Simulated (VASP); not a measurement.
# Which magnetic order does MnCuO2 (Crednerite) take?, part 3 of 4

Wanted: the lowest of several collinear orders of MnCuO2 (Crednerite). The start is a cell from a database of measured crystal structures.

VASP 6.6.1, plane waves and PAW; the level of theory is named at each step.

Still holding for the runs below: The magnetic state follows from one typed start and may not be the lowest.

So far. Step 3 (Magnetic order, start order fm, signs ++++): The largest moment at the end is 3.69 μB, and the moments of the cell sum to 8.00 μB.

The database entry behind the starting cell differs from later determinations by our own check (a about 1 % short, old inner coordinates), so it need not match the best structure at ambient conditions.

### 4. Magnetic order, start order ferri 1, signs ++--

This step: LDA, DFT+U (Cu d 6 eV, Mn d 2 eV), spin-polarised, from moments of both signs; plane waves and PAW (Cu, Mn, O) (VASP 6.6.1).

The input, INCAR:

```
SYSTEM = MnCuO2
PREC = Accurate
ENCUT = 480
EDIFF = 1E-06
NELM = 150
ISMEAR = 0
SIGMA = 0.05
LREAL = .FALSE.
ALGO = Normal
GGA = CA
NBANDS = 44
ISPIN = 2
MAGMOM = 0.6 0.6 -4 -4 0 0 0 0
LDAU = .TRUE.
LDAUTYPE = 2
LDAUL = 2 2 -1
LDAUU = 6 2 0
LDAUJ = 0 0 0
LDAUPRINT = 1
LASPH = .TRUE.
LMAXMIX = 4
LORBIT = 11
LWAVE = .FALSE.
LCHARG = .TRUE.
KPAR = 2
AMIX = 0.2
BMIX = 1E-04
AMIX_MAG = 0.8
BMIX_MAG = 1E-04
```

The input, POSCAR:

```
MnCuO2
1.0
    2.7174761298     -1.4276487523     -0.0161108831
    5.4349032999      2.8551777669     -0.0321518612
   -1.4946150371      0.0000824434      5.6255230177
Cu Mn O
2 2 4
Direct
    0.5000000000      0.2500000000      0.5000000000
    0.5000000000      0.7500000000      0.5000000000
    0.0000000000      0.0000000000      0.0000000000
    0.0000000000      0.5000000000      0.0000000000
    0.5891708122      0.2945953265      0.8180175100
    0.5891708122      0.7945953265      0.8180175100
    0.4108291878      0.2054046735      0.1819824900
    0.4108291878      0.7054046735      0.1819824900
```

The input, KPOINTS:

```
Automatic mesh
0
Gamma
7 4 3
0 0 0
```

The projector-augmented-wave data sets are Cu, Mn and O (LDA family, release 64).

The run is started by

```bash
$ mpirun -np 2 vasp_std
```

The program printed:

```text
[... set-up lines as in an earlier step ...]
 entering main loop
       N       E                     dE             d eps       ncg     rms          rms(c)
DAV:   1     0.713296595407E+03    0.71330E+03   -0.24636E+04  7856   0.182E+03
DAV:   2     0.889201899096E+02   -0.62438E+03   -0.57815E+03  7628   0.447E+02
DAV:   3    -0.536038805579E+02   -0.14252E+03   -0.13052E+03  9596   0.231E+02
DAV:   4    -0.655373014483E+02   -0.11933E+02   -0.11754E+02 11504   0.764E+01
DAV:   5    -0.657352550570E+02   -0.19795E+00   -0.19761E+00 11304   0.121E+01    0.335E+01
DAV:   6    -0.560458323945E+02    0.96894E+01   -0.20223E+01 12936   0.612E+01    0.274E+01
DAV:   7    -0.556695589803E+02    0.37627E+00   -0.45876E+00 12908   0.264E+01    0.212E+01
DAV:   8    -0.555610995579E+02    0.10846E+00   -0.36684E-01 12300   0.963E+00    0.136E+01
DAV:   9    -0.554916490752E+02    0.69450E-01   -0.14532E-01 13884   0.108E+01    0.342E+00
DAV:  10    -0.554688086490E+02    0.22840E-01   -0.65767E-02 11532   0.641E+00    0.405E-01
DAV:  11    -0.554683439211E+02    0.46473E-03   -0.20320E-02 12360   0.184E+00    0.310E-01
DAV:  12    -0.554683511690E+02   -0.72479E-05   -0.25815E-03 11168   0.489E-01    0.172E-01
DAV:  13    -0.554682437181E+02    0.10745E-03   -0.46914E-04 12372   0.246E-01    0.108E-01
DAV:  14    -0.554682528591E+02   -0.91410E-05   -0.14893E-04 12164   0.128E-01    0.531E-02
DAV:  15    -0.554682496997E+02    0.31594E-05   -0.59972E-05 13712   0.101E-01    0.388E-02
DAV:  16    -0.554682481185E+02    0.15813E-05   -0.13477E-05 11232   0.586E-02    0.132E-02
DAV:  17    -0.554682477061E+02    0.41235E-06   -0.10180E-06  5964   0.226E-02
   1 F= -.55468248E+02 E0= -.55468244E+02  d E =-.743173E-05  mag=    -8.0000
```

The job ended after 3.3 min (2 MPI ranks of Intel Xeon Platinum 8259CL at 2.50GHz (Skylake/Cascade Lake), shared host; peak memory 0.66 GiB; 5.8 min of CPU time).

Parts of OUTCAR (step 4):

```text
The static configuration has the point symmetry S_2 .

 Found     43 irreducible k-points:

   NELECT =      60.0000    total number of electrons

atom =   1  type =  1  l = 2

 onsite density matrix

spin component  1

spin component  2

 occupancies and eigenvectors

  o =  0.8758  v = -0.0000  0.0001  1.0000  0.0033  0.0042  0.0000  0.0000  0.0000  0.0000  0.0000      0.0000  0.0000  0.0000  0.0000  0.0000  0.0000  0.0000  0.0000  0.0000  0.0000
  o =  0.8874  v =  0.0000  0.0000  0.0000  0.0000  0.0000  0.0001 -0.0001  0.9996 -0.0145  0.0245      0.0000  0.0000  0.0000  0.0000  0.0000  0.0000  0.0000  0.0000  0.0000  0.0000
  o =  0.9537  v = -0.0014 -0.0000  0.0040  0.0597 -0.9982  0.0000  0.0000  0.0000  0.0000  0.0000      0.0000  0.0000  0.0000  0.0000  0.0000  0.0000  0.0000  0.0000  0.0000  0.0000
  o =  0.9538  v =  0.0000  0.0000  0.0000  0.0000  0.0000  0.0016  0.0004 -0.0248 -0.0199  0.9995      0.0000  0.0000  0.0000  0.0000  0.0000  0.0000  0.0000  0.0000  0.0000  0.0000
  o =  0.9542  v =  0.9999  0.0115  0.0000  0.0000 -0.0014  0.0000  0.0000  0.0000  0.0000  0.0000      0.0000  0.0000  0.0000  0.0000  0.0000  0.0000  0.0000  0.0000  0.0000  0.0000
  o =  0.9543  v =  0.0000  0.0000  0.0000  0.0000  0.0000  0.9825  0.1862 -0.0000  0.0001 -0.0016      0.0000  0.0000  0.0000  0.0000  0.0000  0.0000  0.0000  0.0000  0.0000  0.0000
  o =  0.9619  v =  0.0000  0.0000  0.0000  0.0000  0.0000  0.1862 -0.9825 -0.0001 -0.0008  0.0001      0.0000  0.0000  0.0000  0.0000  0.0000  0.0000  0.0000  0.0000  0.0000  0.0000
  o =  0.9684  v = -0.0001  0.0002  0.0036 -0.9982 -0.0597  0.0000  0.0000  0.0000  0.0000  0.0000      0.0000  0.0000  0.0000  0.0000  0.0000  0.0000  0.0000  0.0000  0.0000  0.0000
  o =  0.9693  v =  0.0115 -0.9999  0.0001 -0.0002  0.0000  0.0000  0.0000  0.0000  0.0000  0.0000      0.0000  0.0000  0.0000  0.0000  0.0000  0.0000  0.0000  0.0000  0.0000  0.0000
  o =  0.9714  v =  0.0000  0.0000  0.0000  0.0000  0.0000 -0.0001  0.0007 -0.0140 -0.9997 -0.0202      0.0000  0.0000  0.0000  0.0000  0.0000  0.0000  0.0000  0.0000  0.0000  0.0000

atom =   2  type =  1  l = 2

 onsite density matrix

spin component  1

spin component  2

 occupancies and eigenvectors

atom =   3  type =  2  l = 2

 onsite density matrix

spin component  1

  0.1388 -0.1035 -0.0000 -0.0000 -0.0000
 -0.1035  0.2165 -0.0000 -0.0000  0.0000
 -0.0000 -0.0000  0.0582 -0.0089  0.0050
 -0.0000 -0.0000 -0.0089  0.1193  0.0409
 -0.0000  0.0000  0.0050  0.0409  0.1188

spin component  2

 occupancies and eigenvectors

  o =  0.0541  v = -0.0005 -0.0004 -0.9249 -0.2848  0.2518  0.0000  0.0000  0.0000  0.0000  0.0000      0.0000  0.0000  0.0000  0.0000  0.0000  0.0000  0.0000  0.0000  0.0000  0.0000
  o =  0.0671  v =  0.8221  0.5693 -0.0008  0.0002 -0.0001  0.0000  0.0000  0.0000  0.0000  0.0000      0.0000  0.0000  0.0000  0.0000  0.0000  0.0000  0.0000  0.0000  0.0000  0.0000
  o =  0.0822  v =  0.0004  0.0003  0.3791 -0.6422  0.6662  0.0000  0.0000  0.0000  0.0000  0.0000      0.0000  0.0000  0.0000  0.0000  0.0000  0.0000  0.0000  0.0000  0.0000  0.0000
  o =  0.1600  v = -0.0000 -0.0001 -0.0280  0.7117  0.7019  0.0000  0.0000  0.0000  0.0000  0.0000      0.0000  0.0000  0.0000  0.0000  0.0000  0.0000  0.0000  0.0000  0.0000  0.0000
  o =  0.2882  v = -0.5693  0.8221  0.0000  0.0000  0.0001  0.0000  0.0000  0.0000  0.0000  0.0000      0.0000  0.0000  0.0000  0.0000  0.0000  0.0000  0.0000  0.0000  0.0000  0.0000
  o =  0.4755  v =  0.0000  0.0000  0.0000  0.0000  0.0000  0.5522 -0.8337  0.0001 -0.0002 -0.0001      0.0000  0.0000  0.0000  0.0000  0.0000  0.0000  0.0000  0.0000  0.0000  0.0000
  o =  0.9425  v =  0.0000  0.0000  0.0000  0.0000  0.0000  0.0140  0.0093  0.8087  0.5169 -0.2804      0.0000  0.0000  0.0000  0.0000  0.0000  0.0000  0.0000  0.0000  0.0000  0.0000
  o =  0.9433  v =  0.0000  0.0000  0.0000  0.0000  0.0000  0.8336  0.5522 -0.0143 -0.0075  0.0049      0.0000  0.0000  0.0000  0.0000  0.0000  0.0000  0.0000  0.0000  0.0000  0.0000
  o =  0.9531  v =  0.0000  0.0000  0.0000  0.0000  0.0000 -0.0008 -0.0006 -0.5717  0.5792 -0.5811      0.0000  0.0000  0.0000  0.0000  0.0000  0.0000  0.0000  0.0000  0.0000  0.0000
  o =  0.9677  v =  0.0000  0.0000  0.0000  0.0000  0.0000  0.0007  0.0007  0.1379 -0.6303 -0.7640      0.0000  0.0000  0.0000  0.0000  0.0000  0.0000  0.0000  0.0000  0.0000  0.0000

atom =   4  type =  2  l = 2

 onsite density matrix

spin component  1

spin component  2

 occupancies and eigenvectors

 E-fermi :   5.0365

 spin component 1
 k-point     1 :       0.0000    0.0000    0.0000
  band No.  band energies     occupation
    ...
     22       1.8029      1.00000
     23       1.9852      1.00000
     24       1.9950      1.00000
     25       2.3455      1.00000
     26       3.5945      1.00000
     27       5.4404      0.00000
     28       5.5041      0.00000
     29       6.1125      0.00000
     30       6.3534      0.00000
     31       6.7172      0.00000
    ...

 k-point     2 :       0.1429    0.0000    0.0000
  band No.  band energies     occupation
    ...
     22       1.8205      1.00000
     23       1.9428      1.00000
     24       2.0210      1.00000
     25       2.1358      1.00000
     26       3.3144      1.00000
     27       5.7484      0.00000
     28       5.8527      0.00000
     29       6.1543      0.00000
     30       6.4927      0.00000
     31       6.6163      0.00000
    ...

 k-point     3 :       0.2857    0.0000    0.0000
  band No.  band energies     occupation
    ...
     22       1.9086      1.00000
     23       1.9214      1.00000
     24       2.0703      1.00000
     25       2.2147      1.00000
     26       3.0715      1.00000
     27       5.9281      0.00000
     28       6.2460      0.00000
     29       6.4087      0.00000
     30       6.5106      0.00000
     31       6.7398      0.00000
    ...

 k-point     4 :       0.4286    0.0000    0.0000
  band No.  band energies     occupation
    ...
     22       1.6988      1.00000
     23       1.9958      1.00000
     24       2.3142      1.00000
     25       3.0214      1.00000
     26       3.2926      1.00000
     27       5.5842      0.00000
     28       5.8900      0.00000
     29       6.7245      0.00000
     30       6.7938      0.00000
     31       6.8102      0.00000
    ...

  Total        0.1800398      0.1346576     -0.0480470     -0.0002416      0.0004391     -0.0809904
  in kB        3.3095123      2.4752909     -0.8832048     -0.0044409      0.0080713     -1.4887752
  external PRESSURE =       1.6338661 kB  Pullay stress =       0.0000000 kB

 POSITION                                       TOTAL-FORCE (eV/Angst)
 -----------------------------------------------------------------------------------
      1.97016      0.00001      2.79667         0.000000      0.000000      0.000000
      4.68761      1.42760      2.78059         0.000000      0.000000      0.000000
      0.00000      0.00000      0.00000         0.000000      0.000000      0.000000
      2.71745      1.42759     -0.01608         0.000000      0.000000      0.000000
      1.97953      0.00006      4.58281         0.077810     -0.000157     -0.045402
      4.69699      1.42765      4.56674         0.077810     -0.000157     -0.045402
      1.96078     -0.00004      1.01052        -0.077810      0.000157      0.045402
      4.67823      1.42755      0.99445        -0.077810      0.000157      0.045402
 -----------------------------------------------------------------------------------
    total drift:                                0.000000     -0.000000     -0.000000

  FREE ENERGIE OF THE ION-ELECTRON SYSTEM (eV)
  ---------------------------------------------------
  free  energy   TOTEN  =       -55.4682477061 eV

  energy  without entropy=      -55.4682402744  energy(sigma->0) =      -55.46824399

 magnetization (x)
# of ion       s       p       d       tot
------------------------------------------
    1       -0.017  -0.011  -0.007  -0.035
    2       -0.017  -0.011  -0.007  -0.035
    3       -0.033  -0.026  -3.626  -3.685
    4       -0.033  -0.026  -3.626  -3.685
    5       -0.008  -0.050   0.000  -0.058
    6       -0.008  -0.050   0.000  -0.058
    7       -0.008  -0.050   0.000  -0.058
    8       -0.008  -0.050   0.000  -0.058
--------------------------------------------------
tot         -0.132  -0.276  -7.266  -7.674

[... 12 parts as in an earlier step ...]

[... 9 further parts left out ...]
```

Numbers from this step:

- moment of the cell, from the last line of the log: -8 μB
- gap on the k-mesh: 0.2052 eV

Spin moment in the PAW sphere by atom:

```csv
atom,spin moment in the PAW sphere (μB)
Cu1,-0.04
Cu2,-0.04
Mn3,-3.69
Mn4,-3.69
O5,-0.06
O6,-0.06
O7,-0.06
O8,-0.06
```

Force by atom:

```csv
atom,x (eV/Å),y (eV/Å),z (eV/Å),size
Cu1,0.0000,0.0000,0.0000,0.0000
Cu2,0.0000,0.0000,0.0000,0.0000
Mn3,0.0000,0.0000,0.0000,0.0000
Mn4,0.0000,0.0000,0.0000,0.0000
O5,0.0778,-0.0002,-0.0454,0.0901
O6,0.0778,-0.0002,-0.0454,0.0901
O7,-0.0778,0.0002,0.0454,0.0901
O8,-0.0778,0.0002,0.0454,0.0901
```

Spin density in the bc plane at fractional x = 0.000, with atoms of Mn within 0.2 Å of it.

Ten even steps from '_' (-4.6 e/Å³) to '@' (0.0 e/Å³), each cell a mean:
```
::##@@@@@@@@%%++::==%%@@@@@@@@##--
##@@@@@@@@@@@@%%##%%@@@@@@@@@@%%##
@@@@@@@@@@@@@@@@@@@@@@@@@@@@@@@@@@
@@@@@@@@@@@@@@@@@@@@@@@@@@@@@@@@@@
@@@@@@@@@@@@@@@@@@@@@@@@@@@@@@@@@@
@@@@@@@@@@@@@@@@@@@@@@@@@@@@@@@@@@
@@@@@@@@@@@@@@@@@@@@@@@@@@@@@@@@@@
@@@@@@@@@@@@@@@@@@@@@@@@@@@@@@@@@@
@@@@@@@@@@@@@@@@@@@@@@@@@@@@@@@@@@
@@@@@@@@@@@@@@@@@@@@@@@@@@@@@@@@@@
@@@@@@@@@@@@@@@@@@@@@@@@@@@@@@@@@@
@@@@@@@@@@@@@@@@@@@@@@@@@@@@@@@@@@
@@@@@@@@@@@@@@@@@@@@@@@@@@@@@@@@@@
%%@@@@@@@@@@@@@@@@%%@@@@@@@@@@@@@@
==**%%@@@@@@@@%%++++##@@@@@@@@@@**
__==%%@@@@@@@@++__..**@@@@@@@@##::
```
Columns run along b (6.1 Å), rows up along c (5.8 Å). Atoms in or near the plane, at fractional coordinates: Mn at (0.00, 0.00), Mn at (0.50, 0.00).

Valence density in the bc plane at fractional x = 0.000, with atoms of Mn within 0.2 Å of it. It is the smooth field of the valence electrons, not physical close to the nuclei.

Ten steps, logarithmic in the rise over the least value, from '_' (0.1 e/Å³) to '@' (5.6 e/Å³), each cell a mean:
```
@@##==--::::++%%@@%%**--::::--##@@
**==----::::==**##**==----::--++**
--------::::::----------::::::::--
....::::............::::::..__....
__......____________....__________
____..______________..____________
........______..........______....
........__........................
......____..............__........
____________....____________......
____________..____________________
..______..........________........
::::....::::::::::::::....::::::::
++==--::::------++++==::::------==
%%##++::::----**%%%%**--::::--==##
@@%%++::::::==%%@@@@##--::::--**@@
```
Columns run along b (6.1 Å), rows up along c (5.8 Å). Atoms in or near the plane, at fractional coordinates: Mn at (0.00, 0.00), Mn at (0.50, 0.00).

The largest moment at the end is 3.69 μB, and the moments of the cell sum to -8.00 μB.

### 5. Magnetic order, start order AFM 2, signs +-+-

Edit INCAR of step 4 so:

```diff
@@ -12,3 +12,3 @@
 ISPIN = 2
-MAGMOM = 0.6 0.6 -4 -4 0 0 0 0
+MAGMOM = 0.6 -0.6 4 -4 0 0 0 0
 LDAU = .TRUE.
@@ -23,3 +23,3 @@
 LWAVE = .FALSE.
-LCHARG = .TRUE.
+LCHARG = .FALSE.
 KPAR = 2
```

POSCAR is that of step 4.

KPOINTS is that of step 4.

The run is started by

```bash
$ mpirun -np 2 vasp_std
```

The program printed:

```text
[... set-up lines as in an earlier step ...]
 entering main loop
       N       E                     dE             d eps       ncg     rms          rms(c)
DAV:   1     0.711440177532E+03    0.71144E+03   -0.24783E+04  7872   0.183E+03
DAV:   2     0.892743017114E+02   -0.62217E+03   -0.57655E+03  7628   0.447E+02
DAV:   3    -0.536465308572E+02   -0.14292E+03   -0.13157E+03  9532   0.232E+02
DAV:   4    -0.658294527556E+02   -0.12183E+02   -0.11996E+02 11648   0.781E+01
[...]
DAV:  15    -0.556213721430E+02    0.60623E-05   -0.56459E-05 13008   0.119E-01    0.161E-02
DAV:  16    -0.556213733304E+02   -0.11874E-05   -0.50423E-06  9816   0.342E-02    0.664E-03
DAV:  17    -0.556213730926E+02    0.23783E-06   -0.14851E-06  5728   0.293E-02
   1 F= -.55621373E+02 E0= -.55621373E+02  d E =-.310470E-12  mag=     0.0000
```

Wall time 3.2 min (2 MPI ranks); peak memory 0.65 GiB; 5.7 min of CPU time.

OUTCAR, selected parts (step 5):

```text
  Total       -0.3675318     -1.1945152     -0.4514439     -0.4149281      0.4214348      0.2165897
  in kB       -6.7560125    -21.9577173     -8.2984937     -7.6272569      7.7468632      3.9813775
  external PRESSURE =     -12.3374078 kB  Pullay stress =       0.0000000 kB

 POSITION                                       TOTAL-FORCE (eV/Angst)
 -----------------------------------------------------------------------------------
      1.97016      0.00001      2.79667         0.000006     -0.000001     -0.000003
      4.68761      1.42760      2.78059         0.000006     -0.000001     -0.000003
      0.00000      0.00000      0.00000         0.000002     -0.000010     -0.000007
      2.71745      1.42759     -0.01608         0.000002     -0.000010     -0.000007
      1.97953      0.00006      4.58281        -0.004630     -0.100249      0.063035
      4.69699      1.42765      4.56674        -0.004630     -0.100249      0.063035
      1.96078     -0.00004      1.01052         0.004622      0.100260     -0.063025
      4.67823      1.42755      0.99445         0.004622      0.100260     -0.063025
 -----------------------------------------------------------------------------------
    total drift:                               -0.000019     -0.000019      0.000012

  FREE ENERGIE OF THE ION-ELECTRON SYSTEM (eV)
  ---------------------------------------------------
  free  energy   TOTEN  =       -55.6213730926 eV

  energy  without entropy=      -55.6213730926  energy(sigma->0) =      -55.62137309

 magnetization (x)
# of ion       s       p       d       tot
------------------------------------------
    1        0.000   0.000  -0.000  -0.000
    2       -0.000  -0.000   0.000   0.000
    3        0.021   0.021   3.555   3.597
    4       -0.021  -0.021  -3.555  -3.597
    5       -0.007  -0.035   0.000  -0.042
    6        0.007   0.035   0.000   0.042
    7        0.007   0.035   0.000   0.042
    8       -0.007  -0.035   0.000  -0.042
--------------------------------------------------
tot          0.000   0.000   0.000   0.000

[... 2 parts as in an earlier step ...]

[... 1 further part left out ...]
[key lines of the parts left out:]
E-fermi :   4.5905
```

Spin moment in the PAW sphere by atom:

```csv
atom,spin moment in the PAW sphere (μB)
Cu1,0.00
Cu2,0.00
Mn3,3.60
Mn4,-3.60
O5,-0.04
O6,0.04
O7,0.04
O8,-0.04
```

The largest moment at the end is 3.60 μB, and the moments of the cell sum to 0.00 μB.

### 6. Magnetic order, start order ferri 3, signs +-++

Edit INCAR of step 5 so:

```diff
@@ -12,3 +12,3 @@
 ISPIN = 2
-MAGMOM = 0.6 -0.6 4 -4 0 0 0 0
+MAGMOM = 0.6 -0.6 4 4 0 0 0 0
 LDAU = .TRUE.
```

POSCAR is that of step 5.

KPOINTS is that of step 5.

The run is started by

```bash
$ mpirun -np 2 vasp_std
```

The program printed:

```text
[... set-up lines as in an earlier step ...]
 entering main loop
       N       E                     dE             d eps       ncg     rms          rms(c)
DAV:   1     0.712642599423E+03    0.71264E+03   -0.24926E+04  7872   0.184E+03
DAV:   2     0.892909989635E+02   -0.62335E+03   -0.57723E+03  7624   0.448E+02
DAV:   3    -0.536029821016E+02   -0.14289E+03   -0.13134E+03  9592   0.232E+02
DAV:   4    -0.655856364431E+02   -0.11983E+02   -0.11819E+02 11544   0.768E+01
[...]
DAV:  15    -0.554682522507E+02   -0.39463E-05   -0.63724E-05 14000   0.129E-01    0.518E-02
DAV:  16    -0.554682482565E+02    0.39942E-05   -0.13225E-05 11540   0.821E-02    0.204E-02
DAV:  17    -0.554682475481E+02    0.70840E-06   -0.32303E-06  8128   0.263E-02
   1 F= -.55468248E+02 E0= -.55468244E+02  d E =-.744537E-05  mag=     8.0000
```

Wall time 3.3 min (2 MPI ranks); peak memory 0.66 GiB.

Parts of OUTCAR (step 6):

```text
  Total        0.1874659      0.1422304     -0.0365054     -0.0002211      0.0004327     -0.0810276
  in kB        3.4460199      2.6144956     -0.6710472     -0.0040648      0.0079533     -1.4894579
  external PRESSURE =       1.7964894 kB  Pullay stress =       0.0000000 kB

 POSITION                                       TOTAL-FORCE (eV/Angst)
 -----------------------------------------------------------------------------------
      1.97016      0.00001      2.79667        -0.000000      0.000000      0.000000
      4.68761      1.42760      2.78059        -0.000000      0.000000      0.000000
      0.00000      0.00000      0.00000        -0.000002     -0.000071     -0.000001
      2.71745      1.42759     -0.01608         0.000002      0.000071      0.000001
      1.97953      0.00006      4.58281         0.077952     -0.000125     -0.046086
      4.69699      1.42765      4.56674         0.077798     -0.000189     -0.046012
      1.96078     -0.00004      1.01052        -0.077952      0.000125      0.046086
      4.67823      1.42755      0.99445        -0.077798      0.000189      0.046012
 -----------------------------------------------------------------------------------
    total drift:                                0.000000     -0.000000     -0.000000

  FREE ENERGIE OF THE ION-ELECTRON SYSTEM (eV)
  ---------------------------------------------------
  free  energy   TOTEN  =       -55.4682475481 eV

  energy  without entropy=      -55.4682401027  energy(sigma->0) =      -55.46824383

[... 3 parts as in an earlier step ...]

[... 1 further part left out ...]
[key lines of the parts left out:]
E-fermi :   5.0366
```

Spin moment in the PAW sphere by atom:

```csv
atom,spin moment in the PAW sphere (μB)
Cu1,0.04
Cu2,0.04
Mn3,3.69
Mn4,3.69
O5,0.06
O6,0.06
O7,0.06
O8,0.06
```

The largest moment at the end is 3.69 μB, and the moments of the cell sum to 8.00 μB.

(Part 3 of 4 ends here.)

[Lines on the potential files, build, host, timing and source positions are cut from VASP's logs without a mark.]

[Logs are printed without paths, hosts, clocks, repeated set-up lines and the standing remarks that a program may print on its own settings, such as how far it seeks lower states.]

[Hosts, paths, dates, database ids (printed as entryN), source tags and the programs' standing remarks are cut or masked in the printed files.]

[Runs that stopped without an error message from VASP are left out.]

[In band tables of VASP the shares of atoms and orbitals are scaled to a sum of 1 inside the atoms' spheres.]
